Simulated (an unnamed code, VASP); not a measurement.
# MoSe2 in two plane-wave programs, part 2 of 2

Aim: how closely do two programs agree when they are given the same cell, functional and k mesh? The cell is taken from a series of runs on this material, whose earlier steps may have relaxed, scaled, displaced or heated it; both programs get it as it stands.

VASP 6.6.1 and the unnamed code.

So far: Set-up; VASP: relaxation of cell and atoms, PBE with D3(BJ).

### Step 3. The unnamed code: relaxation of cell and atoms, PBE with D3(BJ)

Level of this step: the unnamed code beside VASP: Kohn-Sham DFT, plane waves, PBE with D3(BJ) (unnamed code).

The unnamed code runs on its PAW soft_1 files.

The same cell, functional and mesh now go to the unnamed code, which takes its cutoff from its data sets.

File input.yaml:

```yaml
crystal:
  lattice:
    - [3.276717548, 0.0, 0.0]
    - [-1.638358774, 2.8377206375, 0.0]
    - [0.0, 0.0, 12.7305865145]
  atoms:
    - { symbol: Se, position: [0.3333333333, 0.6666666667, 0.6184997382] }
    - { symbol: Se, position: [0.6666666667, 0.3333333333, 0.1184997382] }
    - { symbol: Se, position: [0.3333333333, 0.6666666667, 0.8815002618] }
    - { symbol: Se, position: [0.6666666667, 0.3333333333, 0.3815002618] }
    - { symbol: Mo, position: [0.3333333333, 0.6666666667, 0.25] }
    - { symbol: Mo, position: [0.6666666667, 0.3333333333, 0.75] }
kpoints:
  mp_grid: { grid: [9, 9, 2] }
hamiltonian:
  xc: pbe
  dispersion: d3bj
  pseudopotentials: { kind: paw, paw: { folder: soft_1 } }
scf:
  occupations: { method: fixed }
output:
  forces: true
  stress: true
  eigenvalues: true
relax:
  adjacent_minimum: "off"
  f_tol: 0.001
  max_steps: 60
  cell: { stress_tol: 0.01 }
```

Run with:

```console
dft run input.yaml --threads 4 --pin off --max-ram 16384MiB --backend cpu --events-out ev --progress --plain --runs-dir out
```

Numbers of over 12 decimals in the logs are rounded to 6 here.

The program printed:

```text
Engine: dft, aarch64-unknown-linux-gnu
Pseudopotentials: kind: paw
Pseudopotential: Se, paw, valence charge 16, recommended cutoff 420 eV (normal), soft_1/Se.paw
Pseudopotential: Mo, paw, valence charge 14, recommended cutoff 420 eV (normal), soft_1/Mo.paw
Functional definition: PBE
  parameter kappa = 0.804
  parameter beta = 0.066725
  exchange = pbe_x(kappa = kappa, mu = beta*pi^2/3)
  correlation = pbe_c(beta = beta)
Crystal: 6 atoms, lattice volume = 118.374 Å³
Basis set: ecut = 420 eV, 2347 PW (Γ), exchange–correlation on 48×48×180 points (8 copies of the dense FFT grid, shifted against one another)
Bands: 56, of which v1, the nominal top of the filled ones, is band 46 counted from 1 (45 counted from 0)
Symmetry: 24 space group operations
Space group: P63/mmc (ITA 194), of the structure as read, at distance tolerance 4.9e-5 Å
k-points: 24 of 162
Non-local potential: Se, projectors of the file, l = 0: 2, l = 1: 2, l = 2: 3, l = 3: 1
Non-local potential: Mo, projectors of the file, l = 0: 3, l = 1: 2, l = 2: 2, l = 3: 1
PAW form: soft (Blöchl's): semilocal exchange-correlation on the pseudo side does not see the compensation charge
PAW one-centre angular grid: Se, 590 points (default); XC on 64 Gauss nodes
PAW one-centre angular grid: Mo, 590 points (default); XC on 64 Gauss nodes
Initial density: superposition of atomic densities (chi_scale 0.1, normalization cell, long waves kept (reshape's long-wave potential 0.08 eV rms))
Initial wavefunctions: pseudopotential atomic-orbital guess
Functional: x = pbe(κ = 0.804, μ = 0.219515), c = pbe(β = 0.066725)
SCF iter   1: F=—  HF=-31796.689079 eV  |F-HF|=—  |Δ(HF+E_count)|=         —  Δρ=4.24e-2  dr2=5.70e0  ethr=3.10e-3  ⟨swp⟩=4.8  Hψ=4103  notcnv=0  defer=139
preconditioner: auto → Resta (q_TF=auto, 2.616 Å⁻¹)  ε∞=6.5  [insulator: Δε(μ)=0.721 eV  Ē_g=8.736 eV  n_scr=40 (ndim 8)  ℏωp=20.5 eV  f_vac=0.012  ε∞_Penn≈6.5]
SCF iter   2: F=—  HF=-31795.699096 eV  |F-HF|=—  |Δ(HF+E_count)|=   9.90e-1  Δρ=2.69e-2  dr2=1.47e0  ethr=3.10e-3  ⟨swp⟩=2.0  Hψ=1806  notcnv=0  defer=115
SCF iter   3: F=—  HF=-31795.375159 eV  |F-HF|=—  |Δ(HF+E_count)|=   3.24e-1  Δρ=1.44e-2  dr2=7.52e-1  ethr=1.60e-3  ⟨swp⟩=2.4  Hψ=2030  notcnv=0  defer=92
SCF iter   4: F=—  HF=-31795.282206 eV  |F-HF|=—  |Δ(HF+E_count)|=   9.30e-2  Δρ=3.69e-3  dr2=1.90e-2  ethr=8.17e-4  ⟨swp⟩=2.0  Hψ=1596  notcnv=0  defer=171
SCF iter   5: F=—  HF=-31795.283743 eV  |F-HF|=—  |Δ(HF+E_count)|=   1.54e-3  Δρ=8.71e-4  dr2=2.60e-3  ethr=2.07e-5  ⟨swp⟩=2.2  Hψ=2285  notcnv=0  defer=190
SCF iter   6: F=—  HF=-31795.284317 eV  |F-HF|=—  |Δ(HF+E_count)|=   5.74e-4  Δρ=3.75e-4  dr2=1.98e-4  ethr=2.83e-6  ⟨swp⟩=2.0  Hψ=2398  notcnv=0  defer=190
SCF iter   7: F=—  HF=-31795.284318 eV  |F-HF|=—  |Δ(HF+E_count)|=   1.24e-6  Δρ=1.49e-4  dr2=5.65e-5  ethr=2.15e-7  ⟨swp⟩=2.0  Hψ=2367  notcnv=0  defer=152
SCF iter   8: F=—  HF=-31795.284325 eV  |F-HF|=—  |Δ(HF+E_count)|=   6.63e-6  Δρ=5.47e-5  dr2=2.57e-6  ethr=6.14e-8  ⟨swp⟩=2.0  Hψ=1676  notcnv=0  defer=48
SCF iter   9: F=—  HF=-31795.284331 eV  |F-HF|=—  |Δ(HF+E_count)|=   6.38e-6  Δρ=1.23e-5  dr2=1.36e-7  ethr=2.79e-9  ⟨swp⟩=2.1  Hψ=1730  notcnv=0  defer=50
SCF iter  10: F=-31795.284331 eV  HF=-31795.284331 eV  |F-HF|=9.94e-9  |Δ(HF+E_count)|=   1.94e-7  Δρ=3.98e-6  dr2=1.25e-8  ethr=1.09e-10  ⟨swp⟩=11.8  Hψ=6197  notcnv=0
SCF 1 converged in 10 iterations: F = -31795.284331 eV  dr2 = 1.25e-8
  greatest PAW one-centre occupation: 1.000 electrons in one spin orbital (limit 2), on the Se atom at site 3 (counted from 0), in its partial waves of l = 2
relax step   1: F+E_penalty+E_count = -31795.28433112 eV  Δ(F+E_penalty+E_count) = +0.000e0 eV  max|allowed force component| = 1.158e-3 eV/Å  Δτ_max = 0.0000 Å  P = +0.004 GPa  Ω = 118.374 Å³  (10 SCF iters, dr2 threshold 1.00e-7 eV, accepted)
[...]
relax step   3: F+E_penalty+E_count = -31795.28432939 eV  Δ(F+E_penalty+E_count) = +1.725e-6 eV  max|allowed force component| = 1.011e-4 eV/Å  Δτ_max = 0.0001 Å  P = -0.001 GPa  Ω = 118.390 Å³  energy of the carried Pulay correction = -2.464e-6 eV  (9 SCF iters, accepted)
[...]
relax step   4: F+E_penalty+E_count = -31795.28433051 eV  Δ(F+E_penalty+E_count) = -1.119e-6 eV  max|allowed force component| = 1.011e-4 eV/Å  Δτ_max = 0.0000 Å  P = -0.001 GPa  Ω = 118.390 Å³  stress off target by 1.55e-3 GPa  SCF on the basis re-selected at this cell (its energy is not comparable with the rows above)  (8 SCF iters)
basis re-selected at this cell: Δ(F+E_penalty+E_count) = -1.119e-6 eV, ΔP = +0.000 GPa vs the last step (what re-selecting the basis moved, of the pressure what is left beyond the Pulay correction that the steps carried, after the strain that the cell walked since its last selection, with what the two solves' SCF thresholds leave and, on support functions, any second-order correction that the steps lacked; it is no m [...]
SCF converged after 8 iterations
Free energy (F): -31795.284331 eV
Harris-Foulkes:  -31795.284331 eV  (|F-HF|=7.28e-12)
Internal energy: -31795.284331 eV  (E = F + TS)
E sigma→0 (E₀):  -31795.284331 eV
Fermi energy:    12.504834 eV
--- Per-component energies (eV) ---
  E_band       = -1624.657905
  E_kinetic    = 1290.697151
  E_local      = -12328.513044  (includes V_loc(G=0)·N_el)
  E_nonlocal   = -1119.743233
  E_hartree    = 6204.253117
  E_xc         = -695.314313
  E_vxc        = -804.373044  (∫ρ·V_xc dr)
  E_paw        = -14943.734780  (= ΣΔE_a)
  E_vpaw       = -1071.230465  (= ΣTr[D̂ρ^β])
  E_aug_tail   = -0.001459  (compensation charges beyond the density's cutoff)
  E_ewald      = -10200.051494
  E_disp       = -2.876275  (pairwise vdW)
  E_smearing   = -0.000000  (= −TS)
  E_closure    = 0.000000  (closes the sum)
  Σ components = -31795.284331   (vs F -31795.284331, Δ=0.00e0)
--- Forces (eV/Å), atoms counted from 1 ---
  atom   1  Se     0.00000000     0.00000000     0.00010114
  atom   2  Se     0.00000000    -0.00000000     0.00010114
  atom   3  Se     0.00000000     0.00000000    -0.00010114
  atom   4  Se    -0.00000000    -0.00000000    -0.00010114
  atom   5  Mo     0.00000000     0.00000000    -0.00000000
  atom   6  Mo    -0.00000000    -0.00000000     0.00000000
  max |Σ_I F_I| component: 5.78e-18 eV/Å
--- Stress (GPa, compression-positive) ---
       -0.001532       0.000000      -0.000000
        0.000000      -0.001532       0.000000
       -0.000000       0.000000       0.001548
  P = ⅓ Tr σ = -0.0005 GPa (-0.005 kbar)
--- Band table (eV; the first three rows and the last of 24) ---
  k-point 0: bands = [... 42 lower, 11.0262, 11.3150, 11.8206, 12.5048, 14.9704, 14.9704, 15.0590, 15.0590, ... 6 higher]
  k-point 1: bands = [... 42 lower, 10.9954, 10.9954, 12.3417, 12.3417, 14.9876, 14.9876, 14.9876, 14.9876, ... 6 higher]
  k-point 2: bands = [... 42 lower, 10.9837, 11.3559, 11.9348, 12.1907, 14.5823, 14.6289, 14.7368, 14.8186, ... 6 higher]
  k-point 23: bands = [... 42 lower, 9.8740, 9.8740, 12.0711, 12.0711, 13.6798, 13.6798, 14.5588, 14.5588, ... 6 higher]
--- Relaxed structure (3 steps of the walk, 2 accepted, 1 SCFs on fresh bases) ---
  F+E_penalty+E_count = -31795.28433051 eV   max|allowed force component| = 1.011e-4 eV/Å   (the final SCF, on the basis selected at the relaxed cell)
  cell:  # Å, volume = 118.3895 Å³
    - [3.276909, 0.0, 0.0]
    - [-1.638454, 2.837886, 0.0]
    - [0.0, 0.0, 12.730748]
  atoms:
    - { symbol: Se, position: [0.333333, 0.666667, 0.618511] }
    - { symbol: Se, position: [0.666667, 0.333333, 0.118511] }
    - { symbol: Se, position: [0.333333, 0.666667, 0.881489] }
    - { symbol: Se, position: [0.666667, 0.333333, 0.381489] }
    - { symbol: Mo, position: [0.333333, 0.666667, 0.250000] }
    - { symbol: Mo, position: [0.666667, 0.333333, 0.75] }
```

Elapsed: 13 s, on 4 threads of Arm Neoverse V1, shared host; peak memory 0.55 GiB.

The column dr2 measures how far the density is from self-consistency, as an energy; F and HF (Harris–Foulkes) agree once it is small.

### Step 4. Side by side

Known differences besides the potentials themselves: fixed occupations in the unnamed code, narrow Gaussian smearing in VASP; the data sets hold 92 valence electrons in the unnamed code (on its PAW soft_1 files) and 52 in VASP; the cutoff is 420 eV in the unnamed code and 500 eV in VASP; the unnamed code adds a Pulay correction to the stress that steers its cell, VASP none. Total energies have different zeros and are not compared.

Both answers:

```csv
quantity,unnamed code,VASP,difference
volume (Å³),118.39,118.58,-0.16 %
"edge a after relaxation, in the typed setting (Å)",3.277,3.278,-0.05 %
"edge c after relaxation, in the typed setting (Å)",12.731,12.739,-0.07 %
```

### Step 5. Results

| Item | Value |
| --- | --- |
| difference in volume (relaxation of cell and atoms, PBE with D3(BJ)) | -0.16 % |

What this shows: The difference in volume is -0.16 % (relaxation of cell and atoms, PBE with D3(BJ)), within the 1.2 % picked in this series as the mark of a large difference, as far as the stopping tolerances let one tell. The data sets hold unlike numbers of valence electrons (92 in the unnamed code and 52 in VASP), so part of the differences may come from the potentials. Such differences can come from data sets, numerical settings and the points named under the comparisons, not from the functional's error against experiment.

[Lines on the potential files, build, host, timing and source positions are cut from VASP's logs without a mark.]

[Logs are printed without paths, hosts, clocks, repeated set-up lines and the standing remarks that a program may print on its own settings, such as how far it seeks lower states.]

[Hosts, paths, dates, database ids (printed as entryN), source tags and the programs' standing remarks are cut or masked in the printed files.]

[VASP runs that did not converge can be left out without a line of their own.]
